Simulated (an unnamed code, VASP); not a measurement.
# BiAs in two plane-wave programs

One calculation is typed for both programs; each brings its own data sets and cutoff. How far apart do they land? The cell is invented: As first built, before any earlier steps moved the atoms (in the runner's words): it takes the AlAs structure with some of its atoms replaced by other elements, volume scaled by an estimate. It may not be a known or stable phase. The cell is taken from a series of runs on this material, whose earlier steps may have relaxed, scaled, displaced or heated it; both programs get it as it stands.

Main program and level: unnamed code; plane waves, with VASP 6.6.1 beside it; single point at LDA.

## 1. Set-up

Symmetry: P6_3mc, No. 186, hexagonal system. The conventional cell has a = 5.072 Å, b = 5.072 Å, c = 6.342 Å, α = 90.00°, β = 90.00°, γ = 120.00°. Bi has 4 As at 2.79 to 2.95 Å nearest. Nearest to As lie 4 Bi at 2.79 to 2.95 Å. As first built, before any earlier steps moved the atoms (in the runner's words): sites of the AlAs structure (space group 186) filled with other elements, volume scaled by an estimate. Farther neighbours are not listed.

Structure file:

```cif
data_structure
_symmetry_space_group_name_H-M 'P 1'
_symmetry_Int_Tables_number 1
_cell_length_a 5.0716
_cell_length_b 5.0716
_cell_length_c 6.3422
_cell_angle_alpha 90.000
_cell_angle_beta 90.000
_cell_angle_gamma 120.000
_cell_volume 141.27
loop_
_atom_site_label
_atom_site_type_symbol
_atom_site_fract_x
_atom_site_fract_y
_atom_site_fract_z
_atom_site_occupancy
Bi1 Bi 0.33333 0.66667 0.96817 1
Bi2 Bi 0.66667 0.33333 0.46817 1
As3 As 0.33333 0.66667 0.40783 1
As4 As 0.66667 0.33333 0.90783 1
```

## 2. VASP: single point, LDA

With cell and atoms fixed, the geometry can't cause a difference; cores, projectors, grids and the points listed under the comparison can.

Lines of VASP's logs that name or quote its potential files are left out.

INCAR

```
SYSTEM = BiAs
PREC = Accurate
ENCUT = 520
EDIFF = 1E-06
NELM = 100
ISMEAR = 0
SIGMA = 0.02
LREAL = .FALSE.
ALGO = Normal
GGA = CA
NBANDS = 28
LORBIT = 11
LWAVE = .FALSE.
LCHARG = .FALSE.
KPAR = 2
ISIF = 2
```

POSCAR

```
BiAs
1.0
    5.0716037739     -0.0000000910      0.0000000000
   -2.5358025406      4.3921383167      0.0000000000
    0.0000000000      0.0000000000      6.3422180812
Bi As
2 2
Direct
    0.3333333300      0.6666666700      0.9681709195
    0.6666666700      0.3333333300      0.4681709195
    0.3333333300      0.6666666700      0.4078290805
    0.6666666700      0.3333333300      0.9078290805
```

KPOINTS

```
Automatic mesh
0
Gamma
3 3 2
0 0 0
```

PAW data sets: Bi_d_GW and As_GW (LDA family, release 64).

The run is started by

```
$ mpirun -np 2 vasp_std
```

Numbers of over 12 decimals in the logs are rounded to 6 here.

What it wrote:

```text
[banner, memory and clock lines left out]
running    2 mpi-ranks, on    1 nodes
 distrk:  each k-point on    1 cores,    2 groups
 distr:  one band on    1 cores,    1 groups

 POSCAR found type information on POSCAR BiAs
 POSCAR found :  2 types and       4 ions
 LDA part: xc-table for (Slater(with rela. corr.)+CA(PZ))
 , standard interpolation
 POSCAR, INCAR and KPOINTS ok, starting setup
 FFT: planning ... GRIDC
 FFT: planning ... GRID_SOFT
 FFT: planning ... GRID
 WAVECAR not read
 entering main loop
       N       E                     dE             d eps       ncg     rms          rms(c)
DAV:   1     0.511679678369E+03    0.51168E+03   -0.25781E+04   496   0.209E+03
DAV:   2     0.426744194527E+02   -0.46901E+03   -0.45518E+03   424   0.614E+02
DAV:   3    -0.162432625556E+02   -0.58918E+02   -0.56818E+02   568   0.242E+02
DAV:   4    -0.193642963469E+02   -0.31210E+01   -0.30954E+01   528   0.516E+01
DAV:   5    -0.194288246629E+02   -0.64528E-01   -0.64478E-01   516   0.756E+00    0.570E+00
DAV:   6    -0.190428381395E+02    0.38599E+00   -0.13332E+00   524   0.797E+00    0.301E+00
DAV:   7    -0.190340322539E+02    0.88059E-02   -0.12143E-01   428   0.211E+00    0.153E+00
DAV:   8    -0.190277469348E+02    0.62853E-02   -0.21114E-02   524   0.180E+00    0.115E-01
DAV:   9    -0.190273405779E+02    0.40636E-03   -0.45511E-03   492   0.780E-01    0.434E-02
DAV:  10    -0.190273668432E+02   -0.26265E-04   -0.21745E-04   416   0.938E-02    0.152E-02
DAV:  11    -0.190273769381E+02   -0.10095E-04   -0.49279E-05   536   0.658E-02    0.483E-03
DAV:  12    -0.190273772066E+02   -0.26857E-06   -0.23411E-06   276   0.158E-02
   1 F= -.19027377E+02 E0= -.19027377E+02  d E =-.239613E-34
```

Hardware: 2 MPI ranks of AMD EPYC 9R45 (Zen 5), shared host.

OUTCAR, selected parts (step 2):

```text
ion  position               nearest neighbor table
   1  0.333  0.667  0.968-   3 2.79   4 2.95   4 2.95   4 2.95
   2  0.667  0.333  0.468-   4 2.79   3 2.95   3 2.95   3 2.95
   3  0.333  0.667  0.408-   1 2.79   2 2.95   2 2.95   2 2.95
   4  0.667  0.333  0.908-   2 2.79   1 2.95   1 2.95   1 2.95

  LATTYP: Found a hexagonal cell.
 ALAT       =     5.0716037739
 C/A-ratio  =     1.2505350110

 Subroutine GETGRP returns: Found 12 space group operations
 (whereof  6 operations were pure point group operations)

The static configuration has the point symmetry C_3v.
 The point group associated with its full space group is C_6v.

 Found      6 irreducible k-points:

   k-points           NKPTS =      6   k-points in BZ     NKDIM =      6   number of bands    NBANDS=     28

   dimension x,y,z NGX =    40 NGY =   40 NGZ =   48
   dimension x,y,z NGXF=    80 NGYF=   80 NGZF=   96

   ENCUT  =  520.0 eV  38.22 Ry    6.18 a.u.   9.43  9.43 11.79*2*pi/ulx,y,z

   NELECT =      44.0000    total number of electrons

 k-points in reciprocal lattice and weights: Automatic mesh
   0.00000000  0.00000000  0.00000000       0.056
   0.33333333  0.00000000  0.00000000       0.333
   0.33333333  0.33333333  0.00000000       0.111
   0.00000000  0.00000000  0.50000000       0.056
   0.33333333  0.00000000  0.50000000       0.333
   0.33333333  0.33333333  0.50000000       0.111

 average (electrostatic) potential at core
       1 -59.0558       2 -59.0558       3 -55.8671       4 -55.8671

 E-fermi :   2.0932

 k-point     1 :       0.0000    0.0000    0.0000
  band No.  band energies     occupation
    ...
     18      -1.1270      2.00000
     19      -1.1270      2.00000
     20       0.4786      2.00000
     21       0.5803      2.00000
     22       0.5803      2.00000
     23       2.4694      0.00000
     24       2.4694      0.00000
     25       4.5648      0.00000
     26       4.5648      0.00000
     27       5.2942      0.00000
    ...

 k-point     2 :       0.3333    0.0000    0.0000
  band No.  band energies     occupation
    ...
     18      -1.7242      2.00000
     19      -0.6332      2.00000
     20      -0.1611      2.00000
     21       0.0409      2.00000
     22       1.3821      2.00000
     23       3.1298      0.00000
     24       4.0095      0.00000
     25       4.9326      0.00000
     26       5.6975      0.00000
     27       6.2095      0.00000
    ...

 k-point     3 :       0.3333    0.3333    0.0000
  band No.  band energies     occupation
    ...
     18      -1.5447      2.00000
     19      -1.5447      2.00000
     20      -0.6594      2.00000
     21       1.9215      2.00000
     22       1.9215      2.00000
     23       3.7146      0.00000
     24       3.7146      0.00000
     25       4.4151      0.00000
     26       6.0045      0.00000
     27       6.4675      0.00000
    ...

  Total       -4.5404711     -4.5404723      0.9595086      0.0000008      0.0000000      0.0000000
  in kB      -51.4930965    -51.4931097     10.8817056      0.0000086      0.0000000      0.0000000
  external PRESSURE =     -30.7015002 kB  Pullay stress =       0.0000000 kB

  energy-cutoff  :      520.00
  volume of cell :      141.27
      direct lattice vectors                 reciprocal lattice vectors
     5.071603774 -0.000000091  0.000000000     0.197176289  0.113839797  0.000000000
    -2.535802541  4.392138317  0.000000000     0.000000004  0.227679535  0.000000000
     0.000000000  0.000000000  6.342218081     0.000000000  0.000000000  0.157673544

 POSITION                                       TOTAL-FORCE (eV/Angst)
 -----------------------------------------------------------------------------------
     -0.00000      2.92809      6.14035         0.000000     -0.000000      0.181500
      2.53580      1.46405      2.96924        -0.000000      0.000000      0.181500
     -0.00000      2.92809      2.58654         0.000000      0.000000     -0.181500
      2.53580      1.46405      5.75765        -0.000000     -0.000000     -0.181500
 -----------------------------------------------------------------------------------
    total drift:                               -0.000037      0.000021     -0.001710

  FREE ENERGIE OF THE ION-ELECTRON SYSTEM (eV)
  ---------------------------------------------------
  free  energy   TOTEN  =       -19.0273772066 eV

  energy  without entropy=      -19.0273772066  energy(sigma->0) =      -19.02737721

 total charge
# of ion       s       p       d       f       tot
--------------------------------------------------
    1        3.590   1.225   9.937   0.017  14.769
    2        3.590   1.225   9.937   0.017  14.769
    3        1.296   1.365   0.020   0.000   2.681
    4        1.296   1.365   0.020   0.000   2.681
--------------------------------------------------
tot          9.772   5.181  19.913   0.034  34.900

[... 3 further parts left out ...]
```

The run ends at a pressure of -3.07 GPa, with forces up to 0.18 eV/Å.

## 3. The unnamed code: single point, LDA

The unnamed code runs on its default PAW (the set named soft_2) files.

The same cell, functional (in two slightly different forms), mesh and smearing now go to the unnamed code, which takes its cutoff from its data sets.

input.yaml

```yaml
crystal:
  lattice:
    - [5.0716037739, -9.1e-08, 0.0]
    - [-2.5358025406, 4.3921383167, 0.0]
    - [0.0, 0.0, 6.3422180812]
  atoms:
    - { symbol: Bi, position: [0.33333333, 0.66666667, 0.9681709195] }
    - { symbol: Bi, position: [0.66666667, 0.33333333, 0.4681709195] }
    - { symbol: As, position: [0.33333333, 0.66666667, 0.4078290805] }
    - { symbol: As, position: [0.66666667, 0.33333333, 0.9078290805] }
hamiltonian:
  xc: lda
  pseudopotentials: { kind: paw }
kpoints:
  mp_grid: { grid: [3, 3, 2] }
  band_path:
    path:
      - [0.0, 0.0, 0.0]
      - [0.13333, 0.0, 0.0]
      - [0.3, 0.0, 0.0]
      - [0.46667, 0.0, 0.0]
      - [0.46667, 0.06667, 0.0]
      - [0.41111, 0.17778, 0.0]
      - [0.38889, 0.22222, 0.0]
      - [0.35556, 0.28889, 0.0]
      - [0.28889, 0.28889, 0.0]
      - [0.17778, 0.17778, 0.0]
      - [0.08889, 0.08889, 0.0]
      - [0.06667, 0.06667, 0.0]
      - [0.0, 0.0, 0.03333]
      - [0.0, 0.0, 0.2]
      - [0.0, 0.0, 0.36667]
      - [0.0, 0.0, 0.5]
      - [0.16667, 0.0, 0.5]
      - [0.3, 0.0, 0.5]
      - [0.46667, 0.0, 0.5]
      - [0.46667, 0.06667, 0.5]
      - [0.41111, 0.17778, 0.5]
      - [0.35556, 0.28889, 0.5]
      - [0.28889, 0.28889, 0.5]
      - [0.17778, 0.17778, 0.5]
      - [0.06667, 0.06667, 0.5]
      - [0.5, 0.0, 0.46667]
      - [0.5, 0.0, 0.3]
      - [0.5, 0.0, 0.13333]
      - [0.33333, 0.33333, 0.0]
      - [0.33333, 0.33333, 0.16667]
      - [0.33333, 0.33333, 0.33333]
      - [0.33333, 0.33333, 0.5]
    npoints: 1
scf:
  occupations: { method: gaussian, width: 0.02 }
  n_extra_bands: 8
output:
  forces: true
  stress: true
  eigenvalues: true
```

The run is started by

```
$ dft run input.yaml --threads 2 --pin off --max-ram 4608MiB --backend cpu --events-out ev --progress --plain --runs-dir out
```

What it wrote:

```text
Warning: the atoms were moved onto the symmetric positions of the space group found under crystal.symmetry.tolerance 1.0e-5 (fractional; no operation is sought that the atoms, as they stand in a round, miss by more than twice it, and no atom is moved by as much as it), and the run uses the moved positions. Before a round's move an operation carried an atom to 5.07e-8 Å from where it should land, the largest such dist [...]
scf.n_extra_bands = 8 over 30 filled bands (N_el = 60.0): the run solves 38 bands
Engine: dft, aarch64-unknown-linux-gnu
Pseudopotentials: kind: paw
Pseudopotential: Bi, paw, valence charge 15, recommended cutoff 420 eV (normal), Bi.paw
Pseudopotential: As, paw, valence charge 15, recommended cutoff 420 eV (normal), As.paw
Functional definition: SPW92
  exchange = slater_x
  correlation = pw_c
Crystal: 4 atoms, lattice volume = 141.274 Å³
Basis set: ecut = 420 eV, 2763 PW (Γ)
Bands: 38, of which v1, the nominal top of the filled ones, is band 30 counted from 1 (29 counted from 0)
Symmetry: 12 space group operations
Space group: P63mc (ITA 186), of the structure as read, at distance tolerance 5.2e-5 Å
k-points: 6 of 18
Non-local potential: Bi, projectors of the file, l = 0: 2, l = 1: 2, l = 2: 2, l = 3: 2
Non-local potential: As, projectors of the file, l = 0: 2, l = 1: 2, l = 2: 3, l = 3: 1
PAW form: soft (Blöchl's): semilocal exchange-correlation on the pseudo side does not see the compensation charge
PAW frozen core: Bi, regenerated for the run's functional, and the local potential with it (the file was generated under x = pbe(κ = 0.804, μ = 0.219515), c = pbe(β = 0.066725))
PAW frozen core: As, regenerated for the run's functional, and the local potential with it (the file was generated under x = pbe(κ = 0.804, μ = 0.219515), c = pbe(β = 0.066725))
PAW one-centre angular grid: Bi, 590 points (default); XC on 64 Gauss nodes
PAW one-centre angular grid: As, 590 points (default); XC on 64 Gauss nodes
Initial density: superposition of atomic densities (neutral atoms: chi_scale 0, normalization atom), corrected by the library's trained network
Initial wavefunctions: pseudopotential atomic-orbital guess
Functional: x = slater, c = lda
SCF iter   1: F=—  HF=-33718.181574 eV  |F-HF|=—  |Δ(HF+E_count)|=         —  Δρ=3.75e-3  dr2=1.61e-2  ethr=1.77e-3  ⟨swp⟩=7.7  Hψ=999  notcnv=0
preconditioner: auto → Resta (q_TF=auto, 2.365 Å⁻¹)  ε∞=3.5  [insulator: Δε(μ)=0.548 eV  Ē_g=8.901 eV  σ=0.020 eV  W_gap=1.00  n_scr=22 (ndim 8)  ℏωp=14.0 eV  f_vac=0.138  D(μ)=0.00/eV (n_scr^D=0)  ε∞_Penn≈3.5]
SCF iter   2: F=—  HF=-33718.176829 eV  |F-HF|=—  |Δ(HF+E_count)|=   4.75e-3  Δρ=2.07e-3  dr2=3.93e-3  ethr=2.68e-5  ⟨swp⟩=2.5  Hψ=341  notcnv=0  defer=14
SCF iter   3: F=—  HF=-33718.176070 eV  |F-HF|=—  |Δ(HF+E_count)|=   7.58e-4  Δρ=4.87e-4  dr2=6.44e-4  ethr=6.55e-6  ⟨swp⟩=3.0  Hψ=350  notcnv=0  defer=14
SCF iter   4: F=—  HF=-33718.175900 eV  |F-HF|=—  |Δ(HF+E_count)|=   1.70e-4  Δρ=1.47e-4  dr2=2.72e-5  ethr=1.07e-6  ⟨swp⟩=2.2  Hψ=394  notcnv=0  defer=14
SCF iter   5: F=—  HF=-33718.175905 eV  |F-HF|=—  |Δ(HF+E_count)|=   4.86e-6  Δρ=6.12e-5  dr2=3.97e-6  ethr=4.53e-8  ⟨swp⟩=2.0  Hψ=394  notcnv=0  defer=14
SCF iter   6: F=—  HF=-33718.175898 eV  |F-HF|=—  |Δ(HF+E_count)|=   6.89e-6  Δρ=1.74e-5  dr2=4.27e-7  ethr=6.62e-9  ⟨swp⟩=2.0  Hψ=394  notcnv=0  defer=14
SCF iter   7: F=-33718.175898 eV  HF=-33718.175898 eV  |F-HF|=5.23e-8  |Δ(HF+E_count)|=   1.57e-7  Δρ=6.37e-6  dr2=3.92e-8  ethr=1.67e-10  ⟨swp⟩=9.5  Hψ=1105  notcnv=0
SCF 1 converged in 7 iterations: F = -33718.175898 eV  dr2 = 3.92e-8
  greatest PAW one-centre occupation: 0.999 electrons in one spin orbital (limit 2), on the As atom at site 3 (counted from 0), in its partial waves of l = 2
NSCF: frozen V_eff on 32 k-points
SCF converged after 7 iterations
Free energy (F): -33718.175898 eV
Harris-Foulkes:  -33718.175898 eV  (|F-HF|=5.23e-8)
Internal energy: -33718.175898 eV  (E = F + TS)
E sigma→0 (E₀):  -33718.175898 eV
Fermi energy:    7.023251 eV
--- Per-component energies (eV) ---
  E_band       = -867.032745
  E_kinetic    = 809.329158
  E_local      = -7808.216498  (includes V_loc(G=0)·N_el)
  E_nonlocal   = -203.713070
  E_hartree    = 3451.430360
  E_xc         = -457.287839
  E_vxc        = -446.067506  (∫ρ·V_xc dr)
  E_paw        = -24210.817195  (= ΣΔE_a)
  E_vpaw       = -121.213191  (= ΣTr[D̂ρ^β])
  E_aug_tail   = -0.001033  (compensation charges beyond the density's cutoff)
  E_ewald      = -5303.040473
  E_core_change = 4.140690  (= ΣΔE_core)
  E_smearing   = -0.000000  (= −TS)
  E_closure    = -0.000000  (closes the sum)
  Σ components = -33718.175898   (vs F -33718.175898, Δ=0.00e0)
--- Forces (eV/Å), atoms counted from 1 ---
  atom   1  Bi     0.00000000    -0.00000000     0.19798147
  atom   2  Bi    -0.00000000     0.00000000     0.19798147
  atom   3  As     0.00000000    -0.00000000    -0.19798146
  atom   4  As    -0.00000000     0.00000000    -0.19798146
  max |Σ_I F_I| component: 1.59e-8 eV/Å
--- Stress (GPa, compression-positive) ---
       -5.150779       0.000000       0.000000
        0.000000      -5.150779       0.000000
       -0.000000      -0.000000       1.065018
  P = ⅓ Tr σ = -3.0788 GPa (-30.788 kbar)
--- Band table (eV; the first three rows and the last of 6) ---
  k-point 0: bands = [... 26 lower, 3.7077, 5.3113, 5.4113, 5.4113, 7.3023, 7.3023, 9.3940, 9.3940, ... 4 higher]
  k-point 1: bands = [... 26 lower, 4.4091, 4.4091, 5.0276, 5.0276, 8.1778, 8.1778, 8.1778, 8.1778, ... 4 higher]
  k-point 2: bands = [... 26 lower, 4.2008, 4.6658, 4.8725, 6.2044, 7.9551, 8.8415, 9.7553, 10.5250, ... 4 higher]
  k-point 5: bands = [... 26 lower, 5.3892, 5.3892, 6.5869, 6.5869, 7.8059, 7.8059, 8.2820, 8.2820, ... 4 higher]
```

It took 4.9 s on 2 threads of Arm Neoverse V2, shared host; peak memory 0.38 GiB.

## 4. Comparison

Known differences besides the potentials themselves: the two LDA forms differ slightly; the data sets hold 60 valence electrons in the unnamed code (default PAW (the set named soft_2) files) and 44 in VASP; the cutoff is 420 eV in the unnamed code and 520 eV in VASP; VASP's log shows a relativistic correction to its local exchange, the unnamed code's none. Total energies have different zeros and are not compared.

The two programs side by side:

| quantity | unnamed code | VASP | difference |
| --- | --- | --- | --- |
| pressure (GPa) | -3.08 | -3.07 | -0.01 |
| gap on the k mesh (eV) | 0.559 | 0.548 | +0.011 |

Forces (eV/Å; atoms numbered as in POSCAR):

| atom | unnamed code x, y, z | VASP x, y, z |
| --- | --- | --- |
| Bi1 | 0.000, 0.000, 0.198 | 0.000, 0.000, 0.181 |
| Bi2 | 0.000, 0.000, 0.198 | 0.000, 0.000, 0.181 |
| As3 | 0.000, 0.000, -0.198 | 0.000, 0.000, -0.181 |
| As4 | 0.000, 0.000, -0.198 | 0.000, 0.000, -0.181 |

The forces differ by 9.5 meV/Å r.m.s., which is 9.1 % of the r.m.s. force of 0.10 eV/Å (both taken over all components). A gap on the mesh is an upper bound, since the band edges may lie between its points; neither run holds spin-orbit coupling, which can move the band edges of a compound of Bi. The unnamed code's pressure holds a Pulay correction of 0.02 GPa; VASP's holds none.

## 5. Results

```json
{
 "r.m.s. force difference (single point, LDA)": "9.5 meV/Å"
}
```

The r.m.s. force difference is 9.5 meV/Å (single point, LDA), within the 12 meV/Å picked in this series as the mark of a large difference. How closely two codes agree says nothing of how well the functional describes the real material.

[Lines on the potential files, build, host, timing and source positions are cut from VASP's logs without a mark.]

[Logs are printed without paths, hosts, clocks, repeated set-up lines and the standing remarks that a program may print on its own settings, such as how far it seeks lower states.]

[Hosts, paths, dates, database ids (printed as entryN), source tags and the programs' standing remarks are cut or masked in the printed files.]
